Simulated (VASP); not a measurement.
# Ba8CO10 in VASP: a series of runs

The runs below take Ba8CO10 through single point, with PBE.

Everything below comes from runs of VASP 6.6.1. Logs are shortened: lines on timing, memory, paths and dates and some standing lists are left out, and cuts for length are marked.

## 1. Starting point

The cell holds a slab with vacuum, 19 atoms: a = 7.773 Å, b = 5.496 Å, c = 16.829 Å, α = 90.00°, β = 90.00°, γ = 90.00°.

## 2. Single point, PBE

The input, INCAR:

```
SYSTEM = Ba8CO10
ALGO = Fast
EDIFF = 1E-7
ENCUT = 520
GGA = PE
ISIF = 2
ISMEAR = -1
LASPH = .TRUE.
LCHARG = .FALSE.
LREAL = Auto
LWAVE = .FALSE.
NBANDS = 87
NELM = 60
PREC = Accurate
SIGMA = 0.05
```

The input, KPOINTS:

```
k-points
0
G
  2 2 1
  0 0 0
```

The input, POSCAR:

```
Ba8CO10
1.0
    7.7725180000      0.0000000000      0.0000000000
    0.0000000000      5.4960000000      0.0000000000
    0.0000000000      0.0000000000     16.8293880000
Ba O C
8 10 1
Direct
    0.0000000000      0.0000000000      0.0594198672
    0.7596251305      0.4868449782      0.1540162958
    0.2612280859      0.5093158661      0.1637789800
    0.5000052750      0.0000000000      0.0594198672
    0.4778245608     -0.0169759825      0.3075275227
    0.2393304203      0.4917394469      0.4140316927
    0.7686826843      0.5050764192      0.4184465888
   -0.0231713841     -0.0058951965      0.2959822425
    0.2667861303      0.0155385735      0.1500292227
    0.5000052750      0.5000000000      0.0594198672
    0.0000000000      0.5000000000      0.0594198672
    0.7603198860      0.0277474527      0.1557394719
    0.7197281499     -0.0273653566      0.3896873731
    0.0218719339      0.4632459971      0.3114789439
    0.4928647319      0.5238537118      0.3129822665
    0.2016334990     -0.0333697234      0.4122669226
    0.0193373627      0.1836608443      0.4904515839
    0.0194274236     -0.2368995633      0.4894889820
    0.0728592716     -0.0226346434      0.4671411700
```

Potentials or basis: VASP PAW PBE potentials, release 64 (Ba_sv, O, C).

Launch:

```bash
$ cat potpaw_PBE.64/Ba_sv/POTCAR potpaw_PBE.64/O/POTCAR potpaw_PBE.64/C/POTCAR > POTCAR
$ mpirun -np 1 vasp_std > vasp.out
```

OUTCAR:

```text
SYSTEM = Ba8CO10
   EDIFF = 1E-7
   ENCUT = 520
   GGA = PE
   ISIF = 2
   ISMEAR = -1
   LASPH = .TRUE.
   LREAL = Auto
   NELM = 60
   PREC = Accurate

 ion  position               nearest neighbor table
   1  0.000  0.000  0.059-  12 2.47   9 2.58  11 2.75  11 2.75   2 3.63   2 3.74   3 3.81   3 3.88
                             4 3.89   4 3.89   8 3.99
   2  0.760  0.487  0.154-  11 2.46  12 2.52  10 2.57  12 2.97  14 3.35   1 3.63   4 3.71   1 3.74
                             4 3.82   3 3.88   3 3.90   8 3.99   8 4.04   5 4.35   5 4.37   7 4.45
   3  0.261  0.509  0.164-  10 2.56  11 2.69   9 2.72   9 2.79  15 3.09  14 3.12   4 3.72   4 3.79
                             1 3.81   1 3.88   2 3.88   2 3.90   5 3.93   8 4.12   5 4.13   6 4.22
   4  0.500  0.000  0.059-   9 2.37  12 2.60  10 2.75  10 2.75   2 3.71   3 3.72   3 3.79   2 3.82
                             1 3.89   1 3.89   5 4.18
   5  0.478  0.983  0.308-  13 2.33  15 2.53  16 2.78  15 2.98   9 3.12   6 3.73   6 3.80   8 3.88
                             8 3.90   3 3.93   7 3.94   7 4.10   3 4.13   4 4.18   2 4.35   2 4.37
   6  0.239  0.492  0.414-  14 2.42  18 2.60  15 2.61  16 2.63  17 2.73  16 2.90  19 3.10  19 3.23
                             7 3.66   5 3.73   5 3.80   8 3.95   8 3.97   7 4.12   3 4.22
   7  0.769  0.505  0.418-  13 2.64  14 2.68  18 2.69  15 2.79  17 2.90  13 2.99   6 3.66   8 3.75
                             8 3.84   5 3.94   5 4.10   6 4.12   2 4.45
   8  0.977  0.994  0.296-  13 2.55  14 2.62  16 2.63  12 2.90  14 2.95  19 2.98   9 3.34   7 3.75
                             7 3.84   5 3.88   5 3.90   6 3.95   6 3.97   1 3.99   2 3.99   2 4.04
   9  0.267  0.016  0.150-   4 2.37   1 2.58   3 2.72   3 2.79   5 3.12   8 3.34
  10  0.500  0.500  0.059-   3 2.56   2 2.57   4 2.75   4 2.75
  11  0.000  0.500  0.059-   2 2.46   3 2.69   1 2.75   1 2.75
  12  0.760  0.028  0.156-   1 2.47   2 2.52   4 2.60   8 2.90   2 2.97
  13  0.720  0.973  0.390-   5 2.33   8 2.55   7 2.64   7 2.99
  14  0.022  0.463  0.311-   6 2.42   8 2.62   7 2.68   8 2.95   3 3.12   2 3.35
  15  0.493  0.524  0.313-   5 2.53   6 2.61   7 2.79   5 2.98   3 3.09
  16  0.202  0.967  0.412-  19 1.36   6 2.63   8 2.63   5 2.78   6 2.90
  17  0.019  0.184  0.490-  19 1.27   6 2.73   7 2.90
  18  0.019  0.763  0.489-  19 1.30   6 2.60   7 2.69
  19  0.073  0.977  0.467-  17 1.27  18 1.30  16 1.36   8 2.98   6 3.10   6 3.23

  LATTYP: Found a simple orthorhombic cell.
 ALAT       =     5.4960000000
 B/A-ratio  =     1.4142136099
 C/A-ratio  =     3.0621157205

  Lattice vectors:

 A1 = (   0.0000000000,  -5.4960000000,   0.0000000000)
 A2 = (   7.7725180000,   0.0000000000,   0.0000000000)
 A3 = (   0.0000000000,   0.0000000000,  16.8293880000)

Analysis of symmetry for initial positions (statically):
=====================================================================
 Subroutine PRICEL returns:
 Original cell was already a primitive cell.

 Routine SETGRP: Setting up the symmetry group for a
 simple orthorhombic supercell.

 Subroutine GETGRP returns: Found  1 space group operations
 (whereof  1 operations were pure point group operations)
 out of a pool of  8 trial point group operations.

The static configuration has the point symmetry C_1 .

Analysis of symmetry for dynamics (positions and initial velocities):
=====================================================================
 Subroutine PRICEL returns:
 Original cell was already a primitive cell.

 Routine SETGRP: Setting up the symmetry group for a
 simple orthorhombic supercell.

 Subroutine GETGRP returns: Found  1 space group operations
 (whereof  1 operations were pure point group operations)
 out of a pool of  8 trial point group operations.

The dynamic configuration has the point symmetry C_1 .

 Subroutine INISYM returns: Found  1 space group operations
 (whereof  1 operations are pure point group operations),
 and found     1 'primitive' translations

----------------------------------------------------------------------------------------

                                     Primitive cell

  volume of cell :     718.9137

  direct lattice vectors                    reciprocal lattice vectors
     7.772518000  0.000000000  0.000000000     0.128658435  0.000000000  0.000000000
     0.000000000  5.496000000  0.000000000     0.000000000  0.181950509  0.000000000
     0.000000000  0.000000000 16.829388000     0.000000000  0.000000000  0.059419867

  length of vectors
     7.772518000  5.496000000 16.829388000     0.128658435  0.181950509  0.059419867

[... 44 lines left out ...]

 KPOINTS: k-points

Automatic generation of k-mesh.
 Grid dimensions read from file:
 generate k-points for:    2    2    1

 Generating k-lattice:

  Cartesian coordinates                     Fractional coordinates (reciprocal lattice)
     0.064329217  0.000000000  0.000000000     0.500000000  0.000000000  0.000000000
     0.000000000  0.090975255  0.000000000     0.000000000  0.500000000  0.000000000
     0.000000000  0.000000000  0.059419867     0.000000000  0.000000000  1.000000000

  Length of vectors
     0.064329217  0.090975255  0.059419867

  Shift w.r.t. Gamma in fractional coordinates (k-lattice)
     0.000000000  0.000000000  0.000000000

 Subroutine IBZKPT returns following result:
 ===========================================

 Found      4 irreducible k-points:

 Following reciprocal coordinates:
            Coordinates               Weight
  0.000000  0.000000  0.000000      1.000000
  0.500000  0.000000  0.000000      1.000000
  0.000000  0.500000  0.000000      1.000000
  0.500000  0.500000  0.000000      1.000000
   k-points           NKPTS =      4   k-points in BZ     NKDIM =      4   number of bands    NBANDS=     87
   number of dos      NEDOS =    301   number of ions     NIONS =     19
   total plane-waves  NPLWV = 317520
   dimension x,y,z NGX =    60 NGY =   42 NGZ =  126
   dimension x,y,z NGXF=   120 NGYF=   84 NGZF=  252
   ions per type =               8  10   1
   NGX,Y,Z   is equivalent  to a cutoff of  12.83, 12.70, 12.45 a.u.
   NGXF,Y,Z  is equivalent  to a cutoff of  25.67, 25.41, 24.89 a.u.
 SYSTEM =  Ba8CO10
   PREC   = accura    normal or accurate (medium, high low for compatibility)
   ISTART =      0    job   : 0-new  1-cont  2-samecut
   ICHARG =      2    charge: 1-file 2-atom 10-const
   ISPIN  =      1    spin polarized calculation?
   LNONCOLLINEAR =      F non collinear calculations
   LSORBIT =      F    spin-orbit coupling
   LASPH  =      T    aspherical Exc in radial PAW
   ENCUT  =  520.0 eV  38.22 Ry    6.18 a.u.  14.45 10.22 31.29*2*pi/ulx,y,z
   NELM   =     60;   NELMIN=  2; NELMDL= -5     # of ELM steps
   EDIFF  = 0.1E-06   stopping-criterion for ELM
   LREAL  =      T    real-space projection
   EDIFFG = 0.1E-05   stopping-criterion for IOM
   NSW    =      0    number of steps for IOM
   IBRION =     -1    ionic relax: 0-MD 1-quasi-New 2-CG
   NFREE  =      0    steps in history (QN), initial steepest desc. (CG)
   ISIF   =      2    stress and relaxation
   ISYM   =      2    0-nonsym 1-usesym 2-fastsym
   POTIM  = 0.5000    time-step for ionic-motion
   TEBEG  =    0.0;   TEEND  =   0.0 temperature during run
   PSTRESS=    0.0 pullay stress
   NELECT =     144.0000    total number of electrons
   NUPDOWN=      -1.0000    fix difference up-down
   EMIN   =  10.00;   EMAX   =-10.00  energy-range for DOS
   EFERMI =   0.00;   METHOD = LEGACY
   ISMEAR =    -1;   SIGMA  =   0.05  broadening in eV -4-tet -1-fermi 0-gaus
   EFERMI_NEDOS =   21; number of points for ismear=-14 and -15
   IALGO  =     68    algorithm
   IMIX   =      4    mixing-type and parameters
     AMIX     =   0.40;   BMIX     =  1.00
     AMIX_MAG =   1.60;   BMIX_MAG =  1.00
  volume/ion in A,a.u.               =      37.84       255.34
  Fermi-wavevector in a.u.,A,eV,Ry     =   0.957863  1.810099 12.483366  0.917502
  Thomas-Fermi vector in A             =   2.086919
   LORBIT       =      0    0 simple, 1 ext, 2 COOP (PROOUT), +10 PAW based schemes
   GGA     = PE    functional components
   LHFCALC =     F    Hartree Fock is set to
   AEXX    =    0.0000 exact exchange contribution
   IVDW    =     0    specifies the selected vdW correction
   LEPSILON=     F    determine dielectric tensor
   LRPA    =     F    only Hartree local field effects (RPA)
 non-spin polarized calculation
 RMM-DIIS sequential band-by-band and
  energy-cutoff  :      520.00
  volume of cell :      718.91
 maximum number of plane-waves:     19388
 NGX is ok and might be reduce to    60
   NGX = 29   NGY = 21   NGZ = 63

 number of electron     143.9999998 magnetization

 Free energy of the ion-electron system (eV)
  ---------------------------------------------------
  ext. energy  EPLUGINS =         0.00000000
  ---------------------------------------------------
  free energy    TOTEN  =      -115.07399558 eV

  energy without entropy =     -115.07399558  energy(sigma->0) =     -115.07399558

 E-fermi :   0.4510     XC(G=0):  -5.6621

 val. band max:       -0.6294867119   @ k =   0.0000   0.0000   0.0000
 cond. band min:       1.4943428857   @ k =   0.0000   0.0000   0.0000
 fundamental gap:      2.1238295976
 Fermi energy:         0.4509608074

 k-point     1 :       0.0000    0.0000    0.0000
  band No.  band energies     occupation
      1     -27.2852      2.00000
      2     -27.2391      2.00000
      3     -27.0237      2.00000
      4     -26.9921      2.00000
      5     -26.8679      2.00000
      6     -26.7338      2.00000
[... 337 lines left out ...]
     83       3.8092      0.00000
     84       3.8624      0.00000
 [bands above 84 left out]

------------------------ aborting loop because EDIFF is reached ----------------------------------------

  FORCE on cell =-STRESS in cart. coord.  units (eV):
  Direction    XX          YY          ZZ          XY          YZ          ZX
  --------------------------------------------------------------------------------------
  -------------------------------------------------------------------------------------
  Total       14.6510834      3.7403231      3.4835346      0.5035995      0.1866959      0.1299201
  in kB       32.6515303      8.3357163      7.7634350      1.1223262      0.4160721      0.2895410
  external PRESSURE =      16.2502272 kB  Pullay stress =       0.0000000 kB

 VOLUME and BASIS-vectors are now :
 -----------------------------------------------------------------------------
  energy-cutoff  :      520.00
  volume of cell :      718.91
      direct lattice vectors                 reciprocal lattice vectors
     7.772518000  0.000000000  0.000000000     0.128658435  0.000000000  0.000000000
     0.000000000  5.496000000  0.000000000     0.000000000  0.181950509  0.000000000
     0.000000000  0.000000000 16.829388000     0.000000000  0.000000000  0.059419867

 POSITION                                       TOTAL-FORCE (eV/Angst)
 -----------------------------------------------------------------------------------
      0.00000      0.00000      1.00000         0.487473      0.039046     -1.198576
      5.90420      2.67570      2.59200        -0.610697      0.753967      0.511443
      2.03040      2.79920      2.75630        -0.112215     -0.285614      0.058069
      3.88630      0.00000      1.00000         0.515891      0.068329     -1.339676
      3.71390      5.40270      5.17550        -0.168866      0.485776     -0.604624
      1.86020      2.70260      6.96790         0.881401     -0.806632      0.566224
[... 11 lines left out ...]
      0.15100      4.19400      8.23780        -0.176576      1.261608      0.400684
      0.56630      5.37160      7.86170         0.184188     -0.951670      0.515402
 -----------------------------------------------------------------------------------
    total drift:                               -0.014590      0.002839     -0.010222

  FREE ENERGIE OF THE ION-ELECTRON SYSTEM (eV)
  ---------------------------------------------------
  free  energy   TOTEN  =      -115.0739955848 eV

  energy  without entropy=     -115.0739955838  energy(sigma->0) =     -115.07399558
```

Wall time 13 min (1 thread of Intel Xeon Platinum 8375C at 2.90GHz (Ice Lake), shared host); peak memory 0.72 GiB.

What came out:

```yaml
Free_energy: -115.0740 eV
Largest_force: 1.437 eV/Å
Band_gap_on_the_k_mesh: 2.12 eV, direct
```

Forces on the atoms (eV/Å):
```
Ba   0.487  0.039 -1.199
Ba  -0.611  0.754  0.511
Ba  -0.112 -0.286  0.058
Ba   0.516  0.068 -1.340
Ba  -0.169  0.486 -0.605
Ba   0.881 -0.807  0.566
Ba  -0.565 -0.308  0.172
Ba  -0.743  0.022 -0.821
O   -0.743 -0.184  0.473
O    0.122  0.005  0.892
O    0.295  0.047  0.783
O   -0.006 -0.717  0.363
O    0.636  0.223 -0.449
O   -0.409  0.300 -0.423
O    0.047 -0.426 -0.051
O    0.310  0.923  0.083
O    0.055 -0.449  0.068
O   -0.177  1.262  0.401
C    0.184 -0.952  0.515
```

Levels at points of the mesh, in eV from the valence-band top:
```csv
k point,band 70,band 71,band 72,band 73,band 74,band 75
"(0.00, 0.00, 0.00)",-0.14,-0.10,0.00,2.12,2.40,2.56
"(0.50, 0.00, 0.00)",-0.17,-0.12,-0.01,2.55,2.61,2.82
"(0.00, 0.50, 0.00)",-0.49,-0.47,-0.26,2.85,3.16,3.26
"(0.50, 0.50, 0.00)",-0.50,-0.40,-0.32,3.12,3.43,3.49
```

Caveat: the k mesh is coarse (spacing up to 0.57 Å⁻¹), so the values aren't converged; spin-orbit coupling is left out, which moves the levels of the heavy elements. PBE gaps usually lie below the measured ones, often by a third to a half.

## 3. Single point, PBE

The input, INCAR:

```
SYSTEM = Ba8CO10
PREC     = Accurate       ! precision mode
ENCUT    = 520            ! plane-wave cutoff, eV
EDIFF    = 1E-7           ! SCF threshold, eV
ISMEAR   = -1             ! smearing method
SIGMA    = 0.05           ! smearing width, eV
LREAL    = Auto         
LASPH    = .True.         ! aspherical terms in the spheres
NELM     = 100            ! most SCF steps
ALGO     = Fast           ! electronic algorithm
ISIF     = 2              ! what is computed and relaxed
LWAVE    = .False.        ! write WAVECAR
LCHARG   = .False.        ! write CHGCAR
GGA      = PE             ! functional
NBANDS   = 87             ! bands
```

The input, KPOINTS:

```
Automatic mesh
0
Gamma
  2 2 1
  0 0 0
```

The input, POSCAR:

```
Ba8CO10
1.0
    7.7725180000      0.0000000000      0.0000000000
    0.0000000000      5.4960000000      0.0000000000
    0.0000000000      0.0000000000     16.8293880000
Ba O C
8 10 1
Direct
    0.0000000000      0.0000000000      0.0594198672
    0.7446364228      0.4922489083      0.1568803334
    0.2816333137      0.5221251820      0.1632263752
    0.5000052750      0.0000000000      0.0594198672
    0.4697576770     -0.0175764192      0.3094467844
    0.2453516351      0.4894832606      0.4120114172
    0.7561127552      0.4810771470      0.4187555721
   -0.0276615635     -0.0055494905      0.2966477450
    0.2758050866      0.0260189229      0.1544500608
    0.5000052750      0.5000000000      0.0594198672
    0.0000000000      0.5000000000      0.0594198672
    0.7786151155     -0.0240902475      0.1548541159
    0.7316547868     -0.0260189229      0.3698351954
   -0.0188870582      0.5431586608      0.3120612586
    0.4847978480      0.4484170306      0.3246582704
    0.2256154312     -0.0146652111      0.4158974765
    0.0190157167      0.1966521106      0.4827804790
    0.0210742516     -0.2144650655      0.4797025299
    0.0818910937     -0.0111899563      0.4621201912
```

Potentials or basis: VASP PAW PBE potentials, release 64 (Ba_sv, O, C).

Launch:

```bash
$ cat potpaw_PBE.64/Ba_sv/POTCAR potpaw_PBE.64/O/POTCAR potpaw_PBE.64/C/POTCAR > POTCAR
$ mpirun -np 1 vasp_std > vasp.out
```

Wall time 13 min (1 thread of Intel Xeon Platinum 8375C at 2.90GHz (Ice Lake), shared host); peak memory 0.72 GiB.

Results (log left out):

| Item | Value |
| --- | --- |
| Free energy | -114.5066 eV |
| Largest force | 2.034 eV/Å |
| Band gap on the k mesh | 1.84 eV, indirect (least direct gap 1.86 eV) |

Forces on the atoms (eV/Å):
```
Ba   0.948  0.086 -1.129
Ba   1.041  0.000  0.442
Ba  -1.564 -0.584  0.230
Ba   0.628  0.204 -1.338
Ba  -0.398 -0.028 -1.166
Ba  -1.028 -0.013  0.788
Ba   0.288  0.272 -0.157
Ba   0.966  0.356 -1.754
O   -0.313 -0.210  0.133
O    0.107  0.055  0.455
O    0.085  0.006  1.183
O   -0.914  0.243  0.321
O   -0.763  0.037  1.406
O    0.558 -0.966 -0.032
O    0.524  0.357 -0.847
O    0.035  0.582  0.205
O    0.199 -0.387 -0.100
O   -0.959 -0.901  0.959
C    0.561  0.892  0.401
```

Levels at points of the mesh, in eV from the valence-band top:
```
           k point  band 68  band 69  band 70  band 71  band 72  band 73  band 74  band 75  band 76  band 77
(0.00, 0.00, 0.00)    -0.64    -0.51    -0.46    -0.34    -0.02     1.84     2.19     2.26     2.51     3.03
(0.50, 0.00, 0.00)    -0.63    -0.51    -0.44    -0.35     0.00     2.27     2.35     2.59     2.69     2.72
(0.00, 0.50, 0.00)    -1.06    -0.87    -0.80    -0.64    -0.48     2.59     2.88     3.06     3.31     3.52
(0.50, 0.50, 0.00)    -1.01    -0.90    -0.84    -0.60    -0.50     2.83     3.07     3.21     3.24     3.34
```

Caveat: the k mesh is coarse (spacing up to 0.57 Å⁻¹), so the values aren't converged; the standard files for N, O and F lose accuracy on very short bonds; spin-orbit coupling is left out, which moves the levels of the heavy elements. PBE gaps usually lie below the measured ones, often by a third to a half.
